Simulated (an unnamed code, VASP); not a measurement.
# Cross-check of Hf16In14O53 (amorphous 30In2O3-70HfO2 (mol %)) between VASP and the unnamed code

Aim: how closely do two programs agree when they are given the same cell, functional and k mesh? Of the first pair: The structure shown is the start of the unnamed-code relaxation below; VASP solves that cell, so the two are compared at the walk's first step.

Method: plane waves, with VASP 6.6.1 beside it; revPBE, in the unnamed code.

## 1. Starting point

The cell holds 83 atoms: 14 In, 16 Hf and 53 O. Its edges and angles: a = 10.414 Å, b = 10.262 Å, c = 10.798 Å, α = 90.2°, β = 91.1°, γ = 89.7°. As first built, before any earlier steps moved the atoms or strained the cell (in the runner's words): 83 atoms (14 Sc, 16 Zr, 53 O) placed at random at 4.52 g/cm^3, melted at 5000 K for 10 ps at fixed volume with the Morse and Coulomb pair potential with partial charges (Pedone, Malavasi, Menziani, Cormack and Segre, J. Phys. Chem. B 110, 11780 (2006)). Quenched from 5000 K to 300 K at 200 K/ps and fixed volume, held 10 ps at zero pressure, then minimised at fixed cell. Then Sc was replaced by In, Zr was replaced by Hf and the cell scaled by 1.022 (the potential has no terms for the new elements, so the cell is a start for a DFT relaxation).

## 2. The unnamed code: relaxation, revPBE

The unnamed code runs on its PAW soft_1 files.

The two programs are compared at the cell with which this relaxation starts, whose forces are those of its first step.

input.yaml

```yaml
crystal:
  lattice:
    - [10.41389, 0.02333, -0.10521]
    - [0.02333, 10.26151, -0.02135]
    - [-0.10521, -0.02135, 10.79775]
  atoms:
    - { symbol: In, position: [0.29355, 0.68009, 0.81256] }
    - { symbol: In, position: [0.41792, 0.30386, 0.72177] }
    - { symbol: In, position: [0.30403, 0.65934, 0.2491] }
    - { symbol: In, position: [0.7716, 0.72068, 0.84121] }
    - { symbol: In, position: [0.03772, 0.87946, 0.34711] }
    - { symbol: In, position: [0.95246, 0.20995, 0.89171] }
    - { symbol: In, position: [0.05895, 0.19219, 0.18923] }
    - { symbol: In, position: [0.11426, 0.45432, 0.3836] }
    - { symbol: In, position: [0.24654, 0.05916, 0.89323] }
    - { symbol: In, position: [0.98624, 0.91138, 0.03773] }
    - { symbol: In, position: [0.26654, 0.40415, 0.97759] }
    - { symbol: In, position: [0.51111, 0.55372, 0.52533] }
    - { symbol: In, position: [0.56685, 0.10799, 0.45887] }
    - { symbol: In, position: [0.65312, 0.74236, 0.3249] }
    - { symbol: Hf, position: [0.63925, 0.9843, 0.71283] }
    - { symbol: Hf, position: [0.75103, 0.40041, 0.76662] }
    - { symbol: Hf, position: [0.05577, 0.50916, 0.75251] }
    - { symbol: Hf, position: [0.57575, 0.18392, 0.98942] }
    - { symbol: Hf, position: [0.33014, 0.03785, 0.21894] }
    - { symbol: Hf, position: [0.4875, 0.84385, 0.01256] }
    - { symbol: Hf, position: [0.21663, 0.12585, 0.55237] }
    - { symbol: Hf, position: [0.34527, 0.83012, 0.51561] }
    - { symbol: Hf, position: [0.8672, 0.61236, 0.51454] }
    - { symbol: Hf, position: [0.57656, 0.52587, 0.04181] }
    - { symbol: Hf, position: [0.97076, 0.54659, 0.07394] }
    - { symbol: Hf, position: [0.01795, 0.88875, 0.67816] }
    - { symbol: Hf, position: [0.42587, 0.34727, 0.27493] }
    - { symbol: Hf, position: [0.77626, 0.03892, 0.22686] }
    - { symbol: Hf, position: [0.89903, 0.20733, 0.50494] }
    - { symbol: Hf, position: [0.76252, 0.40899, 0.28376] }
    - { symbol: O, position: [0.88645, 0.86893, 0.20894] }
    - { symbol: O, position: [0.64776, 0.01899, 0.07741] }
    - { symbol: O, position: [0.25145, 0.45504, 0.76597] }
    - { symbol: O, position: [0.59926, 0.70751, 0.12803] }
    - { symbol: O, position: [0.40071, 0.22588, 0.532] }
    - { symbol: O, position: [0.75678, 0.20922, 0.33588] }
    - { symbol: O, position: [0.94083, 0.43065, 0.90801] }
    - { symbol: O, position: [0.9143, 0.72156, 0.98895] }
    - { symbol: O, position: [0.6684, 0.94513, 0.35078] }
    - { symbol: O, position: [0.67232, 0.54199, 0.87894] }
    - { symbol: O, position: [0.45882, 0.71352, 0.38644] }
    - { symbol: O, position: [0.5811, 0.44305, 0.36211] }
    - { symbol: O, position: [0.04192, 0.99866, 0.86332] }
    - { symbol: O, position: [0.10574, 0.59261, 0.21729] }
    - { symbol: O, position: [0.14382, 0.23248, 0.98351] }
    - { symbol: O, position: [0.90322, 0.1136, 0.07235] }
    - { symbol: O, position: [0.08966, 0.71064, 0.75372] }
    - { symbol: O, position: [0.58994, 0.33101, 0.13364] }
    - { symbol: O, position: [0.7369, 0.24945, 0.89112] }
    - { symbol: O, position: [0.58574, 0.40739, 0.65906] }
    - { symbol: O, position: [0.21615, 0.92341, 0.62881] }
    - { symbol: O, position: [0.38594, 0.48934, 0.13752] }
    - { symbol: O, position: [0.5342, 0.11618, 0.80539] }
    - { symbol: O, position: [0.14004, 0.56375, 0.9609] }
    - { symbol: O, position: [0.32278, 0.8684, 0.89731] }
    - { symbol: O, position: [0.29348, 0.01233, 0.40775] }
    - { symbol: O, position: [0.85402, 0.57396, 0.71142] }
    - { symbol: O, position: [0.3815, 0.67782, 0.6336] }
    - { symbol: O, position: [0.25699, 0.23962, 0.22609] }
    - { symbol: O, position: [0.37609, 0.84808, 0.17364] }
    - { symbol: O, position: [0.82588, 0.89123, 0.73517] }
    - { symbol: O, position: [0.81724, 0.60936, 0.32849] }
    - { symbol: O, position: [0.01687, 0.06988, 0.5977] }
    - { symbol: O, position: [0.95199, 0.79853, 0.5147] }
    - { symbol: O, position: [0.77396, 0.50037, 0.11027] }
    - { symbol: O, position: [0.45668, 0.34693, 0.92156] }
    - { symbol: O, position: [0.09904, 0.2653, 0.47003] }
    - { symbol: O, position: [0.44176, 0.65417, 0.9509] }
    - { symbol: O, position: [0.40317, 0.07374, 0.03419] }
    - { symbol: O, position: [0.72881, 0.1207, 0.58978] }
    - { symbol: O, position: [0.20042, 0.76749, 0.3929] }
    - { symbol: O, position: [0.25425, 0.17576, 0.73461] }
    - { symbol: O, position: [0.31883, 0.47564, 0.38509] }
    - { symbol: O, position: [0.95987, 0.0782, 0.34596] }
    - { symbol: O, position: [0.05448, 0.53343, 0.55892] }
    - { symbol: O, position: [0.9702, 0.37792, 0.22606] }
    - { symbol: O, position: [0.92307, 0.30503, 0.70055] }
    - { symbol: O, position: [0.68032, 0.67276, 0.53354] }
    - { symbol: O, position: [0.50913, 0.94106, 0.57821] }
    - { symbol: O, position: [0.61172, 0.85168, 0.85762] }
    - { symbol: O, position: [0.8445, 0.40375, 0.47045] }
    - { symbol: O, position: [0.14028, 0.98727, 0.16153] }
    - { symbol: O, position: [0.48626, 0.15015, 0.28405] }
kpoints:
  mp_grid: { grid: [1, 1, 1] }
hamiltonian:
  xc: revpbe
  pseudopotentials: { kind: paw, paw: { folder: soft_1 } }
scf:
  occupations: { method: gaussian, width: 0.025 }
output:
  forces: true
  eigenvalues: true
  stress: true
relax:
  f_tol: 0.05
  max_steps: 70
```

Command:

```sh
$ dft run input.yaml --threads 4 --pin off --max-ram 8192MiB --backend cpu --events-out ev --progress --plain --runs-dir out
```

Numbers of over 12 decimals in the logs are rounded to 6 here.

The program printed:

```text
Warning: output.stress: scf.convergence.dr2_threshold = 1e-7 eV (the SCF's general default) is looser than the 8.3e-9 eV advised for a printed stress (1e-10 eV for each atom of the cell: 83). What an SCF threshold leaves in a stress goes as its square root, and in the free energy as the threshold itself, and one threshold admits the most on a small cell: [figures from the program's tests cut] Every solve of this run  [...]
Engine: dft, aarch64-unknown-linux-gnu
Pseudopotentials: kind: paw
Pseudopotential: In, paw, valence charge 13, recommended cutoff 420 eV (normal), soft_1/In.paw
Pseudopotential: Hf, paw, valence charge 26, recommended cutoff 420 eV (normal), soft_1/Hf.paw
Pseudopotential: O, paw, valence charge 6, recommended cutoff 420 eV (normal), soft_1/O.paw
Functional definition: revPBE
  parameter kappa = 1.245
  parameter beta = 0.066725
  exchange = pbe_x(kappa = kappa, mu = beta*pi^2/3)
  correlation = pbe_c(beta = beta)
Crystal: 83 atoms, lattice volume = 1153.748 Å³
Basis set: ecut = 420 eV, 22553 PW (Γ), exchange–correlation on 144×144×150 points (8 copies of the dense FFT grid, shifted against one another)
Bands: 550, of which v1, the nominal top of the filled ones, is band 458 counted from 1 (457 counted from 0)
Symmetry: 1 space group operations
Space group: P1 (ITA 1), of the structure as read, at distance tolerance 1.0e-4 Å
k-points: 1
Non-local potential: In, projectors of the file, l = 0: 2, l = 1: 2, l = 2: 2, l = 3: 1
Non-local potential: Hf, projectors of the file, l = 0: 3, l = 1: 2, l = 2: 2, l = 3: 3
Non-local potential: O, projectors of the file, l = 0: 2, l = 1: 2, l = 2: 1
PAW form: soft (Blöchl's): semilocal exchange-correlation on the pseudo side does not see the compensation charge
PAW frozen core: In, regenerated for the run's functional, and the local potential with it (the file was generated under x = pbe(κ = 0.804, μ = 0.219515), c = pbe(β = 0.066725))
PAW frozen core: Hf, regenerated for the run's functional, and the local potential with it (the file was generated under x = pbe(κ = 0.804, μ = 0.219515), c = pbe(β = 0.066725))
PAW frozen core: O, regenerated for the run's functional, and the local potential with it (the file was generated under x = pbe(κ = 0.804, μ = 0.219515), c = pbe(β = 0.066725))
PAW one-centre angular grid: In, 590 points (default); XC on 64 Gauss nodes
PAW one-centre angular grid: Hf, 590 points (default); XC on 64 Gauss nodes
PAW one-centre angular grid: O, 110 points (default); XC on 64 Gauss nodes
Initial density: superposition of atomic densities (chi_scale 0.1, normalization cell, long waves kept (reshape's long-wave potential 0.45 eV rms))
Initial wavefunctions: pseudopotential atomic-orbital guess
Functional: x = revpbe(κ = 1.245, μ = 0.219515), c = pbe(β = 0.066725)
SCF iter   1: F=—  HF=-360402.243707 eV  |F-HF|=—  |Δ(HF+E_count)|=         —  Δρ=8.98e-2  dr2=1.42e2  ethr=3.10e-3  ⟨swp⟩=5.0  Hψ=1751  notcnv=0  defer=63
preconditioner: auto → Resta (q_TF=auto, 2.625 Å⁻¹)  ε∞=5.3  [insulator: Δε(μ)=1.585 eV  Ē_g=14.761 eV  σ=0.025 eV  W_gap=1.00  n_scr=358 (ndim 8)  ℏωp=30.7 eV  f_vac=0.035  D(μ)=0.00/eV (n_scr^D=0)  ε∞_Penn≈5.3]
SCF iter   2: F=—  HF=-360374.579241 eV  |F-HF|=—  |Δ(HF+E_count)|=    2.77e1  Δρ=4.27e-2  dr2=2.69e1  ethr=3.10e-3  ⟨swp⟩=3.0  Hψ=1107  notcnv=0  defer=83
SCF iter   3: F=—  HF=-360367.914068 eV  |F-HF|=—  |Δ(HF+E_count)|=    6.67e0  Δρ=2.52e-2  dr2=7.65e0  ethr=2.93e-3  ⟨swp⟩=2.0  Hψ=986  notcnv=0  defer=86
SCF iter   4: F=—  HF=-360366.576968 eV  |F-HF|=—  |Δ(HF+E_count)|=    1.34e0  Δρ=8.66e-3  dr2=7.22e-1  ethr=8.35e-4  ⟨swp⟩=5.0  Hψ=935  notcnv=0  defer=86
SCF iter   5: F=—  HF=-360367.069618 eV  |F-HF|=—  |Δ(HF+E_count)|=   4.93e-1  Δρ=5.90e-3  dr2=3.87e-1  ethr=7.88e-5  ⟨swp⟩=3.0  Hψ=1095  notcnv=0  defer=88
SCF iter   6: F=—  HF=-360367.016244 eV  |F-HF|=—  |Δ(HF+E_count)|=   5.34e-2  Δρ=1.74e-3  dr2=4.55e-2  ethr=4.23e-5  ⟨swp⟩=3.0  Hψ=925  notcnv=0  defer=88
[...]
--- Relaxed structure (9 steps of the walk, 7 accepted, 0 SCFs on fresh bases) ---
  F+E_penalty+E_count = -360367.24014784 eV   max|allowed force component| = 3.438e-2 eV/Å
  atoms:
    - { symbol: In, position: [0.299052, 0.681017, 0.806688] }
    - { symbol: In, position: [0.425510, 0.294086, 0.721829] }
    - { symbol: In, position: [0.300633, 0.657284, 0.249508] }
    - { symbol: In, position: [0.772718, 0.723055, 0.845284] }
    - { symbol: In, position: [0.036630, 0.880469, 0.349128] }
    - { symbol: In, position: [0.950481, 0.213315, 0.893902] }
    - { symbol: In, position: [0.060685, 0.192362, 0.189167] }
    - { symbol: In, position: [0.111454, 0.451184, 0.386616] }
    - { symbol: In, position: [0.245065, 0.059410, 0.894804] }
    - { symbol: In, position: [0.988511, 0.912456, 0.039042] }
    - { symbol: In, position: [0.265970, 0.405105, 0.973035] }
    - { symbol: In, position: [0.514930, 0.553530, 0.525639] }
    - { symbol: In, position: [0.564951, 0.103616, 0.456214] }
    - { symbol: In, position: [0.650683, 0.742031, 0.324556] }
    - { symbol: Hf, position: [0.640254, 0.980874, 0.710517] }
    - { symbol: Hf, position: [0.751742, 0.404061, 0.771500] }
    - { symbol: Hf, position: [0.056020, 0.518989, 0.756402] }
    - { symbol: Hf, position: [0.575976, 0.185377, 0.989514] }
    - { symbol: Hf, position: [0.331262, 0.037264, 0.217855] }
    - { symbol: Hf, position: [0.483496, 0.841599, 0.010421] }
    - { symbol: Hf, position: [0.217785, 0.124031, 0.552936] }
    - { symbol: Hf, position: [0.345165, 0.831006, 0.512223] }
    - { symbol: Hf, position: [0.867252, 0.612228, 0.515892] }
    - { symbol: Hf, position: [0.577412, 0.528169, 0.043810] }
    - { symbol: Hf, position: [0.971258, 0.547169, 0.076425] }
    - { symbol: Hf, position: [0.017715, 0.890190, 0.678296] }
    - { symbol: Hf, position: [0.424796, 0.348096, 0.270029] }
    - { symbol: Hf, position: [0.778717, 0.040809, 0.227519] }
    - { symbol: Hf, position: [0.898162, 0.206209, 0.507957] }
    - { symbol: Hf, position: [0.763112, 0.409514, 0.287037] }
    - { symbol: O, position: [0.889553, 0.872286, 0.209022] }
    - { symbol: O, position: [0.652535, 0.029218, 0.079725] }
    - { symbol: O, position: [0.248212, 0.462749, 0.768658] }
    - { symbol: O, position: [0.598086, 0.707330, 0.127610] }
    - { symbol: O, position: [0.401956, 0.220423, 0.535565] }
    - { symbol: O, position: [0.758742, 0.210351, 0.333898] }
    - { symbol: O, position: [0.938739, 0.433265, 0.90400422649] }
    - { symbol: O, position: [0.915230, 0.721802, 0.991789] }
    - { symbol: O, position: [0.667361, 0.944245, 0.345513] }
    - { symbol: O, position: [0.673678, 0.546441, 0.883325] }
    - { symbol: O, position: [0.457635, 0.710486, 0.385834] }
    - { symbol: O, position: [0.579399, 0.439994, 0.361848] }
    - { symbol: O, position: [0.042952, 0.996431, 0.863737] }
    - { symbol: O, position: [0.100785, 0.594546, 0.220422] }
    - { symbol: O, position: [0.143032, 0.233503, 0.979978] }
    - { symbol: O, position: [0.907596, 0.113590, 0.072438] }
    - { symbol: O, position: [0.092109, 0.714377, 0.756878] }
    - { symbol: O, position: [0.582877, 0.333271, 0.130512] }
    - { symbol: O, position: [0.734760, 0.258537, 0.898605] }
    - { symbol: O, position: [0.587076, 0.409497, 0.662744] }
    - { symbol: O, position: [0.214870, 0.921720, 0.623833] }
    - { symbol: O, position: [0.385043, 0.491482, 0.134527] }
    - { symbol: O, position: [0.543362, 0.116006, 0.803579] }
    - { symbol: O, position: [0.135481, 0.560078, 0.966797] }
[...]
- { symbol: O, position: [0.971961, 0.377153, 0.226850] }
    - { symbol: O, position: [0.909576, 0.295467, 0.700710] }
    - { symbol: O, position: [0.680904, 0.672194, 0.532841] }
    - { symbol: O, position: [0.508766, 0.938792, 0.577565] }
    - { symbol: O, position: [0.613377, 0.854194, 0.860209] }
    - { symbol: O, position: [0.848111, 0.403287, 0.469061] }
    - { symbol: O, position: [0.142704, 0.990261, 0.160882] }
    - { symbol: O, position: [0.484328, 0.152148, 0.284634] }
```

It took 3.5 min on 4 threads of Arm Neoverse V2, shared host; peak memory 2 GiB.

## 3. VASP: single point, revPBE, start cell, pair 1

The same cell, functional, mesh and smearing now go to VASP, with its own data sets.

Lines of VASP's logs that name or quote its potential files are left out.

INCAR

```
SYSTEM = Hf16In14O53
PREC = Accurate
ENCUT = 520
EDIFF = 1E-06
NELM = 120
ISMEAR = 0
SIGMA = 0.025
LREAL = Auto
ALGO = Normal
GGA = RE
NBANDS = 392
LASPH = .TRUE.
LORBIT = 11
LWAVE = .FALSE.
LCHARG = .FALSE.
ISIF = 2
GGA_COMPAT = .FALSE.
EFERMI = MIDGAP
NCORE = 2
```

POSCAR

```
Hf16In14O53
1.0
   10.4138900000      0.0233300000     -0.1052100000
    0.0233300000     10.2615100000     -0.0213500000
   -0.1052100000     -0.0213500000     10.7977500000
In Hf O
14 16 53
Direct
    0.2935524265      0.6800947958      0.8125586048
    0.4179176108      0.3038597342      0.7217667122
    0.3040291224      0.6593401335      0.2491041019
    0.7716031351      0.7206793460      0.8412092214
    0.0377190380      0.8794642200      0.3471135173
    0.9524605052      0.2099512803      0.8917127021
    0.0589525668      0.1921905052      0.1892343930
    0.1142569466      0.4543214647      0.3836003553
    0.2465357978      0.0591646681      0.8932324972
    0.9862412002      0.9113762565      0.0377319645
    0.2665405046      0.4041464808      0.9775898918
    0.5111108187      0.5537188589      0.5253312835
    0.5668542732      0.1079930855      0.4588682263
    0.6531241748      0.7423565518      0.3248977340
    0.6392455862      0.9843001020      0.7128308986
    0.7510271744      0.4004133758      0.7666193785
    0.0557710010      0.5091614195      0.7525121681
    0.5757508438      0.1839195044      0.9894192242
    0.3301409491      0.0378474656      0.2189384059
    0.4874964337      0.8438519123      0.0125587033
    0.2166317248      0.1258527382      0.5523723720
    0.3452678012      0.8301169337      0.5156119212
    0.8672022395      0.6123615019      0.5145435175
    0.5765598215      0.5258720762      0.0418130840
    0.9707638046      0.5465892189      0.0739416767
    0.0179485475      0.8887541794      0.6781564000
    0.4258661725      0.3472719206      0.2749294654
    0.7762575047      0.0389156586      0.2268621612
    0.8990288674      0.2073287577      0.5049397602
    0.7625212575      0.4089913307      0.2837588226
    0.8864517161      0.8689344957      0.2089430980
    0.6477599966      0.0189875045      0.0774102209
    0.2514499207      0.4550389921      0.7659716264
    0.5992634771      0.7075130911      0.1280316654
    0.4007053688      0.2258838806      0.5319979470
    0.7567832207      0.2092202185      0.3358836808
    0.9408285247      0.4306516791      0.9080112970
    0.9142993741      0.7215588550      0.9889466527
    0.6684010754      0.9451333468      0.3507768817
    0.6723163830      0.5419943352      0.8789429266
    0.4588209849      0.7135154814      0.3864421858
    0.5811047978      0.4430511612      0.3621122158
    0.0419181831      0.9986594533      0.8633216727
    0.1057372241      0.5926098945      0.2172931245
    0.1438224547      0.2324845525      0.9835100003
    0.9032227234      0.1135965913      0.0723533468
    0.0896610186      0.7106361715      0.7537223327
    0.5899368980      0.3310126903      0.1336421367
    0.7369037623      0.2494499715      0.8911167050
    0.5857402909      0.4073869760      0.6590561411
    0.2161453749      0.9234101478      0.6288120638
    0.3859415360      0.4893365719      0.1375242291
    0.5342023547      0.1161751149      0.8053885086
    0.1400383588      0.5637521323      0.9609010714
    0.3227752409      0.8684031067      0.8973072714
    0.2934841096      0.0123333111      0.4077461304
    0.8540187952      0.5739569029      0.7114172209
    0.3815046199      0.6778170823      0.6335958413
    0.2569929754      0.2396169138      0.2260891438
    0.3760921824      0.8480752727      0.1736357172
    0.8258830548      0.8912263498      0.7351734240
    0.8172397112      0.6093593570      0.3284935854
    0.0168672089      0.0698793147      0.5976954942
    0.9519902781      0.7985256480      0.5147005089
    0.7739594131      0.5003744943      0.1102740168
    0.4566846077      0.3469295274      0.9215581703
    0.0990371968      0.2653044861      0.4700316227
    0.4417640286      0.6541722699      0.9508966749
    0.4031708468      0.0737439241      0.0341915712
    0.7288087696      0.1207023734      0.5897761076
    0.2004180765      0.7674906259      0.3929033281
    0.2542457752      0.1757589578      0.7346068997
    0.3188259692      0.4756398861      0.3850893558
    0.9598693319      0.0782041270      0.3459570291
    0.0544810385      0.5334265603      0.5589239061
    0.9702010512      0.3779162714      0.2260603704
    0.9230737297      0.3050254167      0.7005467694
    0.6803162279      0.6727586210      0.5335407346
    0.5091256496      0.9410571019      0.5782090416
    0.6117176420      0.8516815524      0.8576177643
    0.8445044408      0.4037458188      0.4704471103
    0.1402800822      0.9872695037      0.1615278249
    0.4862622572      0.1501455340      0.2840467004
```

KPOINTS

```
Automatic mesh
0
Gamma
1 1 1
0 0 0
```

PAW data sets: In_d, Hf_pv and O (PBE family, release 64).

Command:

```sh
$ mpirun -np 8 vasp_gam
```

The program printed:

```text
[banner, memory and clock lines left out]
running    8 mpi-ranks, on    1 nodes
[...]
|                                                                             |
|               ----> ADVICE to this user running VASP <----                  |
|                                                                             |
|     You enforced a specific xc type in the INCAR file but a different       |
|     [... a line on the potential file left out ...]
|     I HOPE YOU KNOW WHAT YOU ARE DOING!                                     |
|                                                                             |

 LDA part: xc-table for (Slater+PW92), standard interpolation
 POSCAR, INCAR and KPOINTS ok, starting setup
[...]
entering main loop
       N       E                     dE             d eps       ncg     rms          rms(c)
DAV:   1     0.135507030373E+05    0.13551E+05   -0.31846E+05   784   0.222E+03
DAV:   2     0.223550830905E+04   -0.11315E+05   -0.10876E+05   864   0.692E+02
DAV:   3    -0.351831996932E+03   -0.25873E+04   -0.23836E+04   808   0.292E+02
DAV:   4    -0.754007331896E+03   -0.40218E+03   -0.39397E+03  1064   0.112E+02
[...]
DAV:  17    -0.639184214288E+03   -0.36326E-04   -0.94031E-05  1088   0.239E-02    0.399E-02
DAV:  18    -0.639184213573E+03    0.71482E-06   -0.21851E-05  1016   0.123E-02    0.114E-02
DAV:  19    -0.639184212971E+03    0.60222E-06   -0.38126E-06   744   0.508E-03
   1 F= -.63918421E+03 E0= -.63918421E+03  d E =0.000000E+00
```

OUTCAR, selected parts (step 3):

```text
  FREE ENERGIE OF THE ION-ELECTRON SYSTEM (eV)
  ---------------------------------------------------
  free  energy   TOTEN  =      -639.1842129707 eV

  energy  without entropy=     -639.1842129707  energy(sigma->0) =     -639.18421297

[... 1 further part left out ...]
```

Harder data sets than Hf_pv exist (the GW ones), and pressures, volumes and forces can shift noticeably with them.

(Part 1 of 2 ends here.)

[Lines on the potential files, build, host, timing and source positions are cut from VASP's logs without a mark.]

[Logs are printed without paths, hosts, clocks, repeated set-up lines and the standing remarks that a program may print on its own settings, such as how far it seeks lower states.]

[Hosts, paths, dates, database ids (printed as entryN), source tags and the programs' standing remarks are cut or masked in the printed files.]

[VASP runs that did not converge can be left out without a line of their own.]
